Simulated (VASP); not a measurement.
# SrZn₂N₂ (strained database structure): a PBE single-point calculation in VASP

INCAR

```
ISMEAR = -1
EDIFF = 1E-7
GGA = PE
ISIF = 2
PREC = Accurate
ENCUT = 520
LCHARG = .FALSE.
LASPH = .TRUE.
IBRION = -1
NBANDS = 30
LWAVE = .FALSE.
LREAL = .FALSE.
NELM = 120
SIGMA = 0.02
NSW = 0
```

KPOINTS

```
KPOINTS created by Atomic Simulation Environment
0
Gamma
12 12 4
0 0 0
```

KPOINTS_OPT

```
special points
6
Reciprocal
0.0000000000 0.0000000000 0.0000000000 1
0.5000000000 0.0000000000 0.0000000000 1
0.3333333333 0.3333333333 0.0000000000 1
0.0000000000 0.0000000000 0.5000000000 1
0.5000000000 0.0000000000 0.5000000000 1
0.3333333333 0.3333333333 0.5000000000 1
```

POSCAR

```
Sr Zn N
 1.0000000000000000
     3.5273792415999998    0.0000000000000000    0.0000000000000000
    -1.7636896207999999    3.0780165122000001    0.0000000000000000
     0.0000000000000000    0.0000000000000000    6.2243186014000003
 Sr  Zn  N
   1   2   2
Cartesian
  0.0000000000000000  0.0000000000000000  3.1121593006999992
  1.7636896208000004  1.0241337037429854  0.7982489524179053
 -0.0000000000000001  2.0538828084570149  5.4260696489820939
  1.7636896207999999  1.0267189964915977  4.8366781065652278
 -0.0000000000000003  2.0512975157084021  1.3876404948347711
```

VASP ran with the recommended PBE PAW datasets (44 valence electrons in the cell).

Command

```
mpirun -np 1 vasp_std
```

From OUTCAR

```
k-points           NKPTS =    164   k-points in BZ     NKDIM =    164   number of bands    NBANDS=     30

   NELECT =      44.0000    total number of electrons

   dimension x,y,z NGX =    28 NGY =   28 NGZ =   48
   dimension x,y,z NGXF=    56 NGYF=   56 NGZF=   96

  energy-cutoff  :      520.00
  volume of cell :       67.58
      direct lattice vectors                 reciprocal lattice vectors
     3.527379242  0.000000000  0.000000000     0.283496594  0.162442273  0.000000000
    -1.763689621  3.078016512  0.000000000     0.000000000  0.324884547  0.000000000
     0.000000000  0.000000000  6.224318601     0.000000000  0.000000000  0.160660156

 k-points in reciprocal lattice and weights: KPOINTS created by Atomic Simulation Env
   0.00000000  0.00000000  0.00000000       0.002
   0.08333333  0.00000000  0.00000000       0.007
   0.16666667  0.00000000  0.00000000       0.007
   0.25000000  0.00000000  0.00000000       0.007
   0.33333333  0.00000000  0.00000000       0.007
   0.41666667  0.00000000  0.00000000       0.007
   0.50000000  0.00000000  0.00000000       0.003
   0.00000000  0.08333333  0.00000000       0.003
   ...

 E-fermi :   3.6793

 k-point     1 :       0.0000    0.0000    0.0000
  band No.  band energies     occupation
      1     -30.6713      2.00000
      2     -13.3084      2.00000
      3     -12.3844      2.00000
      4     -12.3776      2.00000
      5     -10.8193      2.00000
      6      -9.1899      2.00000
      7      -3.3614      2.00000
      8      -3.3520      2.00000
      9      -3.2664      2.00000
     10      -3.2659      2.00000
     11      -2.9380      2.00000
     12      -2.7266      2.00000
     13      -2.7247      2.00000
     14      -2.5944      2.00000
     15      -2.2834      2.00000
     16      -2.2829      2.00000
     17      -1.5628      2.00000
     18       2.4062      2.00000
     19       2.4407      2.00000
     20       3.2860      2.00000
     21       3.3916      2.00000
     22       3.4179      2.00000
     23       3.9355      0.00001
     24       6.3809      0.00000
     25       6.9351      0.00000
     26       8.6462      0.00000
     27       8.7341      0.00000
     28       9.8655      0.00000
     29       9.9312      0.00000
     30      10.4755      0.00000

 k-point     2 :       0.0833    0.0000    0.0000
  band No.  band energies     occupation
      1     -30.6636      2.00000
      2     -13.2751      2.00000
      3     -12.4892      2.00000
      4     -12.3984      2.00000
      5     -10.7209      2.00000
      6      -9.2095      2.00000
      7      -3.3843      2.00000
      8      -3.3410      2.00000
      9      -3.2555      2.00000
     10      -3.2426      2.00000
     11      -2.9629      2.00000
     12      -2.7285      2.00000
     13      -2.6841      2.00000
     14      -2.5734      2.00000
     15      -2.3633      2.00000
     16      -2.2853      2.00000
     17      -1.3993      2.00000
     18       2.1251      2.00000
     19       2.3534      2.00000
     20       2.7369      2.00000
     21       3.1897      2.00000
     22       3.2947      2.00000
     23       4.5531      0.00000
     24       6.5457      0.00000
     25       7.0696      0.00000
     26       8.6953      0.00000
     27       8.8154      0.00000
     28       9.9783      0.00000
     29      10.0872      0.00000
     30      10.4439      0.00000

 k-point     3 :       0.1667    0.0000    0.0000
  band No.  band energies     occupation
      1     -30.6425      2.00000
      2     -13.1824      2.00000
      3     -12.7496      2.00000
      4     -12.4410      2.00000
      5     -10.4828      2.00000
      6      -9.2652      2.00000
      7      -3.4402      2.00000
      8      -3.2884      2.00000
      9      -3.2357      2.00000
     10      -3.1820      2.00000
     11      -2.9973      2.00000
     12      -2.7313      2.00000
     13      -2.6114      2.00000
     14      -2.5354      2.00000
     15      -2.4971      2.00000
     16      -2.2923      2.00000
     17      -1.0180      2.00000
     18       1.3796      2.00000
     19       1.9014      2.00000
     20       2.1758      2.00000
     21       2.9154      2.00000
     22       3.0318      2.00000
     23       5.3349      0.00000
     24       6.5745      0.00000
     25       7.5368      0.00000
     26       8.9220      0.00000
     27       9.2045      0.00000
     28      10.1682      0.00000
     29      10.2943      0.00000
     30      10.6966      0.00000

 k-point     4 :       0.2500    0.0000    0.0000
  band No.  band energies     occupation
      1     -30.6133      2.00000
      2     -13.0958      2.00000
      3     -13.0052      2.00000
      4     -12.4982      2.00000
      5     -10.1926      2.00000
      6      -9.3466      2.00000
      7      -3.4684      2.00000
      8      -3.2243      2.00000
      9      -3.2061      2.00000
     10      -3.1090      2.00000
     11      -3.0041      2.00000
     12      -2.7245      2.00000
     13      -2.6710      2.00000
     14      -2.5154      2.00000
     15      -2.4732      2.00000
     16      -2.3040      2.00000
     17      -0.5819      2.00000
     18       0.4448      2.00000
     19       1.2628      2.00000
     20       1.9174      2.00000
     21       2.5410      2.00000
     22       2.7118      2.00000
     23       6.0899      0.00000
     24       6.2065      0.00000
     25       8.2753      0.00000
     26       9.4738      0.00000
     27       9.8439      0.00000
     28      10.0455      0.00000
     29      10.7329      0.00000
     30      11.0031      0.00000

 k-point     5 :       0.3333    0.0000    0.0000
  band No.  band energies     occupation
      1     -30.5839      2.00000
      2     -13.3354      2.00000
      3     -12.8891      2.00000
      4     -12.5544      2.00000
      5      -9.9227      2.00000
      6      -9.4292      2.00000
      7      -3.4241      2.00000
      8      -3.2297      2.00000
      9      -3.1131      2.00000
     10      -3.0472      2.00000
     11      -2.9924      2.00000
     12      -2.7466      2.00000
     13      -2.7083      2.00000
     14      -2.5218      2.00000
     15      -2.3837      2.00000
     16      -2.3119      2.00000
     17      -0.6803      2.00000
     18      -0.0454      2.00000
     19       0.9362      2.00000
     20       1.6400      2.00000
     21       2.1423      2.00000
     22       2.4281      2.00000
     23       5.7239      0.00000
     24       6.8935      0.00000
     25       8.8587      0.00000
     26       9.7887      0.00000
     27      10.1650      0.00000
     28      10.6163      0.00000
     29      11.0346      0.00000
     30      11.2602      0.00000

 k-point     6 :       0.4167    0.0000    0.0000
  band No.  band energies     occupation
      1     -30.5622      2.00000
      2     -13.5168      2.00000
      3     -12.7751      2.00000
      4     -12.5948      2.00000
      5      -9.7541      2.00000
      6      -9.4673      2.00000
      7      -3.3045      2.00000
      8      -3.2398      2.00000
      9      -3.0592      2.00000
     10      -3.0026      2.00000
     11      -2.9771      2.00000
     12      -2.7359      2.00000
     13      -2.7106      2.00000
     14      -2.5792      2.00000
     15      -2.3046      2.00000
     16      -2.2737      2.00000
     17      -1.3671      2.00000
     18      -0.0875      2.00000
     19       1.0705      2.00000
     20       1.4237      2.00000
     21       1.7706      2.00000
     22       2.2393      2.00000
     23       5.4318      0.00000
     24       7.5443      0.00000
     25       8.7582      0.00000
     26      10.1009      0.00000
     27      10.3520      0.00000
     28      10.9509      0.00000
     29      11.1444      0.00000
     30      11.9975      0.00000

 k-point     7 :       0.5000    0.0000    0.0000
  band No.  band energies     occupation
      1     -30.5542      2.00000
      2     -13.5810      2.00000
      3     -12.7312      2.00000
      4     -12.6094      2.00000
      5      -9.7154      2.00000
      6      -9.4592      2.00000
      7      -3.2522      2.00000
      8      -3.2108      2.00000
      9      -3.0484      2.00000
     10      -3.0143      2.00000
     11      -2.9323      2.00000
     12      -2.7248      2.00000
     13      -2.6768      2.00000
     14      -2.6611      2.00000
     15      -2.2961      2.00000
     16      -2.1792      2.00000
     17      -1.7076      2.00000
     18      -0.1459      2.00000
     19       1.3268      2.00000
     20       1.3421      2.00000
     21       1.4961      2.00000
     22       2.1737      2.00000
     23       5.3319      0.00000
     24       7.9089      0.00000
     25       8.4923      0.00000
     26      10.1031      0.00000
     27      10.7376      0.00000
     28      10.7680      0.00000
     29      11.2864      0.00000
     30      12.6901      0.00000

 ...

  Total        1.6191958      1.0944470      1.4650651      0.0000000     -0.0228034      0.0000000
  in kB       38.3879607     25.9471942     34.7338228      0.0000000     -0.5406245      0.0000000
  external PRESSURE =      33.0229926 kB  Pullay stress =       0.0000000 kB

 POSITION                                       TOTAL-FORCE (eV/Angst)
 -----------------------------------------------------------------------------------
      0.00000      0.00000      3.11216        -0.000000      0.000000      0.000000
      1.76369      1.02413      0.79825        -0.000000     -0.005761      0.092461
      0.00000      2.05388      5.42607         0.000000      0.005761     -0.092461
      1.76369      1.02672      4.83668         0.000000     -0.005326     -0.211525
      0.00000      2.05130      1.38764        -0.000000      0.005326      0.211525
 -----------------------------------------------------------------------------------
    total drift:                               -0.000000     -0.000000      0.000000

  FREE ENERGIE OF THE ION-ELECTRON SYSTEM (eV)
  ---------------------------------------------------
  free  energy   TOTEN  =       -21.8448063413 eV

  energy  without entropy=      -21.8448063359  energy(sigma->0) =      -21.84480634
```

```
gap between bands v and c : 0.52 eV
least direct gap          : 0.52 eV
pressure                  : 3.3 GPa
largest force             : 0.21 eV/Å
```

Band v is the last that the valence electrons fill when counted band by band, and c is the next.

The run took about 5.7 min on one core of a shared host (Intel Xeon Platinum 8488C) and held 0.56 GiB at most.
